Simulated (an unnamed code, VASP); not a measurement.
# Cross-check of Al2O3 between VASP and the unnamed code, part 2 of 2

Aim: how closely do two programs agree when they are given the same cell, functional and k mesh? The cell is taken from a series of runs on this material, whose earlier steps may have relaxed, scaled, displaced or heated it; both programs get it as it stands.

VASP 6.6.1 and the unnamed code.

So far. Step 2 (VASP: single point, HSE06 with D3(BJ)): The run ends at a pressure of -4.21 GPa, with forces up to 0.065 eV/Å.

## Step 3: unnamed code: single point, HSE06 with D3(BJ)

Level of this step: the unnamed code beside VASP: Kohn-Sham DFT, plane waves, HSE06 with D3(BJ) (unnamed code).

The unnamed code runs on its default PAW (the set named soft_2) files.

The same cell, functional and mesh now go to the unnamed code.

File input.yaml:

```yaml
crystal:
  lattice:
    - [2.397650167, 1.3842839693, 4.4541599196]
    - [-2.397650167, 1.3842839693, 4.4541599196]
    - [0.0, -2.7685679386, 4.4541599197]
  atoms:
    - { symbol: Al, position: [0.0, 0.0, 0.0] }
    - { symbol: Al, position: [0.5, 0.5, 0.5] }
    - { symbol: Al, position: [0.6936178942, 0.6936178942, 0.6936178942] }
    - { symbol: Al, position: [0.3063821058, 0.3063821058, 0.3063821058] }
    - { symbol: O, position: [0.39628992, 0.1077812259, 0.7210914213] }
    - { symbol: O, position: [0.8922187741, 0.2789085787, 0.60371008] }
    - { symbol: O, position: [0.2789085787, 0.60371008, 0.8922187741] }
    - { symbol: O, position: [0.7210914213, 0.39628992, 0.1077812259] }
    - { symbol: O, position: [0.1077812259, 0.7210914213, 0.39628992] }
    - { symbol: O, position: [0.60371008, 0.8922187741, 0.2789085787] }
kpoints:
  mp_grid: { grid: [4, 4, 4] }
hamiltonian:
  xc: hse06
  dispersion: d3bj
scf:
  occupations: { method: fixed }
  n_extra_bands: 7
  lower_state_search: "off"
  convergence: { dr2_threshold: 1.0e-09 }
output:
  eigenvalues: true
basis:
  ecutwfc: 650
```

Command:

```sh
dft run input.yaml --threads 24 --pin off --max-ram 44236MiB --backend cpu --events-out ev --progress --plain --runs-dir out
```

Numbers of over 12 decimals in the logs are rounded to 6 here.

What it wrote:

```text
scf.n_extra_bands = 7 over 24 filled bands (N_el = 48.0): the run solves 31 bands
Engine: dft, x86_64-unknown-linux-gnu
Pseudopotentials: kind: paw
Pseudopotential: Al, paw, valence charge 3, recommended cutoff 420 eV (normal), Al.paw
Pseudopotential: O, paw, valence charge 6, recommended cutoff 420 eV (normal), O.paw
Functional definition: HSE06
  parameter a = 0.25
  parameter omega = 0.11/bohr
  exchange = pbe_x - a*pbe_x_sr(omega) + a*exact_x_sr(omega)
  correlation = pbe_c
davidson cushion auto → on  (no smearing: the cushion is to keep the highest requested band from converging to the state above it; pin scf.eigensolver.cushion to override)
Crystal: 10 atoms, lattice volume = 88.701 Å³
Basis set: ecut = 650 eV, 3301 PW (Γ)
Bands: 31, of which v1, the nominal top of the filled ones, is band 24 counted from 1 (23 counted from 0)
Symmetry: 6 space group operations
Space group: R-3 (ITA 148), of the structure as read, at distance tolerance 4.5e-5 Å
k-points: 14 of 64
Non-local potential: Al, projectors of the file, l = 0: 2, l = 1: 2, l = 2: 1
Non-local potential: O, projectors of the file, l = 0: 2, l = 1: 2, l = 2: 1
PAW form: soft (Blöchl's): semilocal exchange-correlation on the pseudo side does not see the compensation charge
PAW frozen core: Al, regenerated for the run's functional, and the local potential with it (the file was generated under x = pbe(κ = 0.804, μ = 0.219515), c = pbe(β = 0.066725))
PAW frozen core: O, regenerated for the run's functional, and the local potential with it (the file was generated under x = pbe(κ = 0.804, μ = 0.219515), c = pbe(β = 0.066725))
PAW one-centre angular grid: Al, 110 points (default); XC on 64 Gauss nodes
PAW one-centre angular grid: O, 110 points (default); XC on 96 Gauss nodes
Initial density: superposition of atomic densities (neutral atoms: chi_scale 0, normalization atom), corrected by the library's trained network
Initial wavefunctions: pseudopotential atomic-orbital guess
Functional: x = pbe(κ = 0.804, μ = 0.219515), c = pbe(β = 0.066725), warm-up for x = pbe(κ = 0.804, μ = 0.219515) + 0.25 (exact − pbe) at short range (hse, ω = 0.207870 Å⁻¹), c = pbe(β = 0.066725); HSE06 as pw.x's `hse` composes it (authors' and Libxc's form: `xc: wpbeh`)
SCF iter   1: F=—  HF=-5571.425906 eV  |F-HF|=—  |Δ(HF+E_count)|=         —  Δρ=2.34e-3  dr2=2.44e-3  ethr=1.77e-3  ⟨swp⟩=9.4  Hψ=2429  notcnv=0
preconditioner: auto → none  [insulator: Δε(μ)=6.104 eV  Ē_g=16.717 eV  n_scr=20 (ndim 8)  ℏωp=27.3 eV  f_vac=0.003]
SCF iter   2: F=—  HF=-5571.428622 eV  |F-HF|=—  |Δ(HF+E_count)|=   2.72e-3  Δρ=1.13e-3  dr2=3.68e-4  ethr=5.08e-6  ⟨swp⟩=5.4  Hψ=1698  notcnv=0
SCF iter   3: F=-5571.429098 eV  HF=-5571.429083 eV  |F-HF|=1.57e-5  |Δ(HF+E_count)|=   4.61e-4  Δρ=4.64e-4  dr2=7.96e-5  ethr=7.66e-7  ⟨swp⟩=3.9  Hψ=1333  notcnv=0
SCF 1 stopped early in 3 iterations: F = -5571.429098 eV  dr2 = 7.96e-5
  greatest PAW one-centre occupation: 0.860 electrons in one spin orbital (limit 2), on the O atom at site 9 (counted from 0), in its partial waves of l = 0
Initial density: handed on by an earlier stage of this run
Initial wavefunctions: those handed on with the density
Functional: x = pbe(κ = 0.804, μ = 0.219515) + 0.25 (exact − pbe) at short range (hse, ω = 0.207870 Å⁻¹), c = pbe(β = 0.066725); HSE06 as pw.x's `hse` composes it (authors' and Libxc's form: `xc: wpbeh`)
Exchange kernel: α = 0.2500, screened, ω = 0.2079 Å⁻¹, Wigner–Seitz truncation, v(0) = 1043.8270 eV·Å³, q-mesh 4×4×4, nearest image of the exchange supercell L = 19.18 Å, pair-density grid 27×27×27, without the augmentation charges, whose exchange is taken in its separable form by FFT convolution over the k-point mesh (sized by the pseudopotential files, 36×36×40 at the most), smooth part of the exact exchange by density-matrix convolution
Frozen-core exchange: fock
SCF iter   1: F=—  HF=-5572.823888 eV  |F-HF|=—  |Δ(HF+E_count)|=         —  Δρ=7.63e-3  dr2=2.73e-2  ethr=1.66e-6  ⟨swp⟩=8.7  Hψ=2515  notcnv=0
preconditioner: auto → none  [insulator: Δε(μ)=7.943 eV  Ē_g=19.239 eV  n_scr=20 (ndim 8)  ℏωp=27.3 eV  f_vac=0.003]
SCF iter   2: F=—  HF=-5572.813241 eV  |F-HF|=—  |Δ(HF+E_count)|=   1.06e-2  Δρ=3.96e-3  dr2=5.55e-3  ethr=1.66e-6  ⟨swp⟩=4.3  Hψ=1639  notcnv=0
SCF iter   3: F=—  HF=-5572.826505 eV  |F-HF|=—  |Δ(HF+E_count)|=   1.33e-2  Δρ=1.49e-3  dr2=2.03e-3  ethr=1.66e-6  ⟨swp⟩=4.7  Hψ=1482  notcnv=0
SCF iter   4: F=—  HF=-5572.825879 eV  |F-HF|=—  |Δ(HF+E_count)|=   6.26e-4  Δρ=4.30e-4  dr2=1.75e-4  ethr=1.66e-6  ⟨swp⟩=4.0  Hψ=1485  notcnv=0
iter 5 solved again at ethr=5.13e-9 eV; its pass at ethr=2.70e-7 eV (dr2=2.46e-6 eV) is discarded
SCF iter   5: F=-5572.825831 eV  HF=-5572.825832 eV  |F-HF|=9.71e-7  |Δ(HF+E_count)|=   4.73e-5  Δρ=6.62e-5  dr2=1.47e-5  ethr=5.13e-9  ⟨swp⟩=4.4  Hψ=2404  notcnv=0
eigensolver tolerance schedule: the retry pair's looser diagonalisation over-reported the residual by 0.18 of it (diagonalisation noise at 0.18 of the residual, at the tolerance the schedule requests for it); recorded, not acted on — ethr = c·dr2/N_el stays at c = 1.0e-1
SCF 2 stopped early in 5 iterations: F = -5572.825831 eV  dr2 = 1.47e-5
  greatest PAW one-centre occupation: 0.863 electrons in one spin orbital (limit 2), on the O atom at site 9 (counted from 0), in its partial waves of l = 0
hybrid outer 1: dexx = +1.633e-2 eV, tail = 4.69e-5 eV
Exchange kernel: α = 0.2500, screened, ω = 0.2079 Å⁻¹, Wigner–Seitz truncation, v(0) = 1043.8270 eV·Å³, q-mesh 4×4×4, nearest image of the exchange supercell L = 19.18 Å, pair-density grid 27×27×27, without the augmentation charges, whose exchange is taken in its separable form by FFT convolution over the k-point mesh (sized by the pseudopotential files, 36×36×40 at the most), smooth part of the exact exchange by density-matrix convolution
Frozen-core exchange: fock
SCF iter   1: F=—  HF=-5572.825954 eV  |F-HF|=—  |Δ(HF+E_count)|=         —  Δρ=1.07e-4  dr2=9.63e-6  ethr=4.89e-7  ⟨swp⟩=4.7  Hψ=1093  notcnv=0
preconditioner: auto → none  [insulator: Δε(μ)=7.965 eV  Ē_g=19.229 eV  n_scr=20 (ndim 8)  ℏωp=27.3 eV  f_vac=0.006]
iter 2 solved again at ethr=3.72e-10 eV; its pass at ethr=1.94e-8 eV (dr2=1.78e-7 eV) is discarded
SCF iter   2: F=—  HF=-5572.825951 eV  |F-HF|=—  |Δ(HF+E_count)|=   3.12e-6  Δρ=2.11e-5  dr2=3.72e-7  ethr=3.72e-10  ⟨swp⟩=4.0  Hψ=2518  notcnv=0  defer=1
eigensolver tolerance schedule: the retry pair's looser diagonalisation over-reported the residual by 0.10 of it (diagonalisation noise at 0.10 of the residual, at the tolerance the schedule requests for it); recorded, not acted on — ethr = c·dr2/N_el stays at c = 1.0e-1
SCF iter   3: F=—  HF=-5572.825953 eV  |F-HF|=—  |Δ(HF+E_count)|=   1.84e-6  Δρ=1.44e-5  dr2=1.66e-7  ethr=3.38e-10  ⟨swp⟩=6.4  Hψ=1631  notcnv=0  defer=1
SCF iter   4: F=—  HF=-5572.825952 eV  |F-HF|=—  |Δ(HF+E_count)|=   5.59e-8  Δρ=1.73e-6  dr2=2.11e-9  ethr=3.34e-10  ⟨swp⟩=3.0  Hψ=1187  notcnv=0
SCF iter   5: F=-5572.825953 eV  HF=-5572.825953 eV  |F-HF|=1.06e-10  |Δ(HF+E_count)|=   1.51e-8  Δρ=1.04e-6  dr2=3.15e-10  ethr=2.05e-12  ⟨swp⟩=6.8  Hψ=1932  notcnv=0  defer=51
SCF 3 converged in 5 iterations: F = -5572.825953 eV  dr2 = 3.15e-10
hybrid outer 2: dexx = +2.050e-6 eV, tail = 4.37e-9 eV, Δε = 1.38e-3 eV (about 1.46e-5 eV left of the loop's levels)
hybrid SCF converged: 2 outer / 10 inner (+3 warm-up), last move |dexx| = 2.05e-6 eV, tail = 4.37e-9 eV
Stability not checked: this state was not tested for a lower state beside it, because the functional holds exact exchange (a hybrid, or Hartree-Fock), whose exchange loop this test does not read (fock_operator; see scf.lower_state_search)
Free energy (F): -5572.825953 eV
Frozen-core exchange: fock
Harris-Foulkes:  -5572.825953 eV  (|F-HF|=1.06e-10)
Internal energy: -5572.825953 eV  (E = F + TS)
E sigma→0 (E₀):  -5572.825953 eV
Fermi energy:    5.711801 eV
--- Per-component energies (eV) ---
  E_band       = -51.310448
  E_kinetic    = 1190.883530
  E_local      = -2137.278717  (includes V_loc(G=0)·N_el)
  E_nonlocal   = 316.774762
  E_hartree    = 799.939627
  E_xc         = -494.752890
  E_vxc        = -557.556922  (∫ρ·V_xc dr)
  E_exx        = -136.313445  (= α·E_x^exact, valence–valence)
  E_paw        = -2806.579073  (= ΣΔE_a)
  E_vpaw       = -191.387853  (= ΣTr[D̂ρ^β])
  E_aug_tail   = 0.002749  (compensation charges beyond the density's cutoff)
  E_ewald      = -2302.658194
  E_disp       = -2.504951  (pairwise vdW)
  E_core_change = -0.339352  (= ΣΔE_core)
  E_smearing   = -0.000000  (= −TS)
  E_closure    = -0.000000  (closes the sum)
  Σ components = -5572.825953   (vs F -5572.825953, Δ=0.00e0)
--- Band table (eV; the first three rows and the last of 14) ---
  k-point 0: bands = [... 20 lower, 4.8898, 5.7034, 5.7085, 5.7085, 13.6759, 16.6982, 18.7518, 19.5153, ... 3 higher]
  k-point 1: bands = [... 20 lower, 4.7896, 5.2103, 5.5913, 5.6684, 14.9259, 17.5191, 17.8158, 18.5693, ... 3 higher]
  k-point 2: bands = [... 20 lower, 4.6803, 4.7834, 5.4622, 5.4693, 16.8668, 17.0104, 17.2690, 17.4548, ... 3 higher]
  k-point 13: bands = [... 20 lower, 4.8659, 4.8659, 5.6461, 5.6461, 16.0230, 16.0380, 18.3937, 19.2961, ... 3 higher]
```

Run time: 5.9 s. Hardware: 24 threads of Intel Xeon 6975P-C (Granite Rapids), shared host; peak memory 3 GiB.

The column dr2 measures how far the density is from self-consistency, as an energy; F and HF (Harris–Foulkes) agree once it is small.

## Step 4: Comparison

Known differences besides the potentials themselves: exact exchange at q = 0 is treated differently, which shows on coarse meshes; VASP keeps PBE cores, the unnamed code makes them for the functional; fixed occupations in the unnamed code, narrow Gaussian smearing in VASP; the cutoff is 650 eV in the unnamed code and 520 eV in VASP; VASP takes a coarser grid for exact exchange (PRECFOCK = Fast). Total energies have different zeros and are not compared.

Compared:

| quantity | unnamed code | VASP | difference |
| --- | --- | --- | --- |
| gap on the k mesh (eV) | 7.964 | 7.942 | +0.022 |

A gap on the mesh is an upper bound, since the band edges may lie between its points.

## Step 5: Summary of results

```json
{
 "difference in gap on the k mesh (single point, HSE06 with D3(BJ))": "0.022 eV"
}
```

**Reading.** The difference in gap on the k mesh is 0.022 eV (single point, HSE06 with D3(BJ)), within the 0.08 eV picked in this series as the mark of a large difference. Such differences can come from data sets, numerical settings and the points named under the comparisons, not from the functional's error against experiment.

[Lines on the potential files, build, host, timing and source positions are cut from VASP's logs without a mark.]

[Logs are printed without paths, hosts, clocks, repeated set-up lines and the standing remarks that a program may print on its own settings, such as how far it seeks lower states.]

[Hosts, paths, dates, database ids (printed as entryN), source tags and the programs' standing remarks are cut or masked in the printed files.]

[VASP runs that did not converge can be left out without a line of their own.]
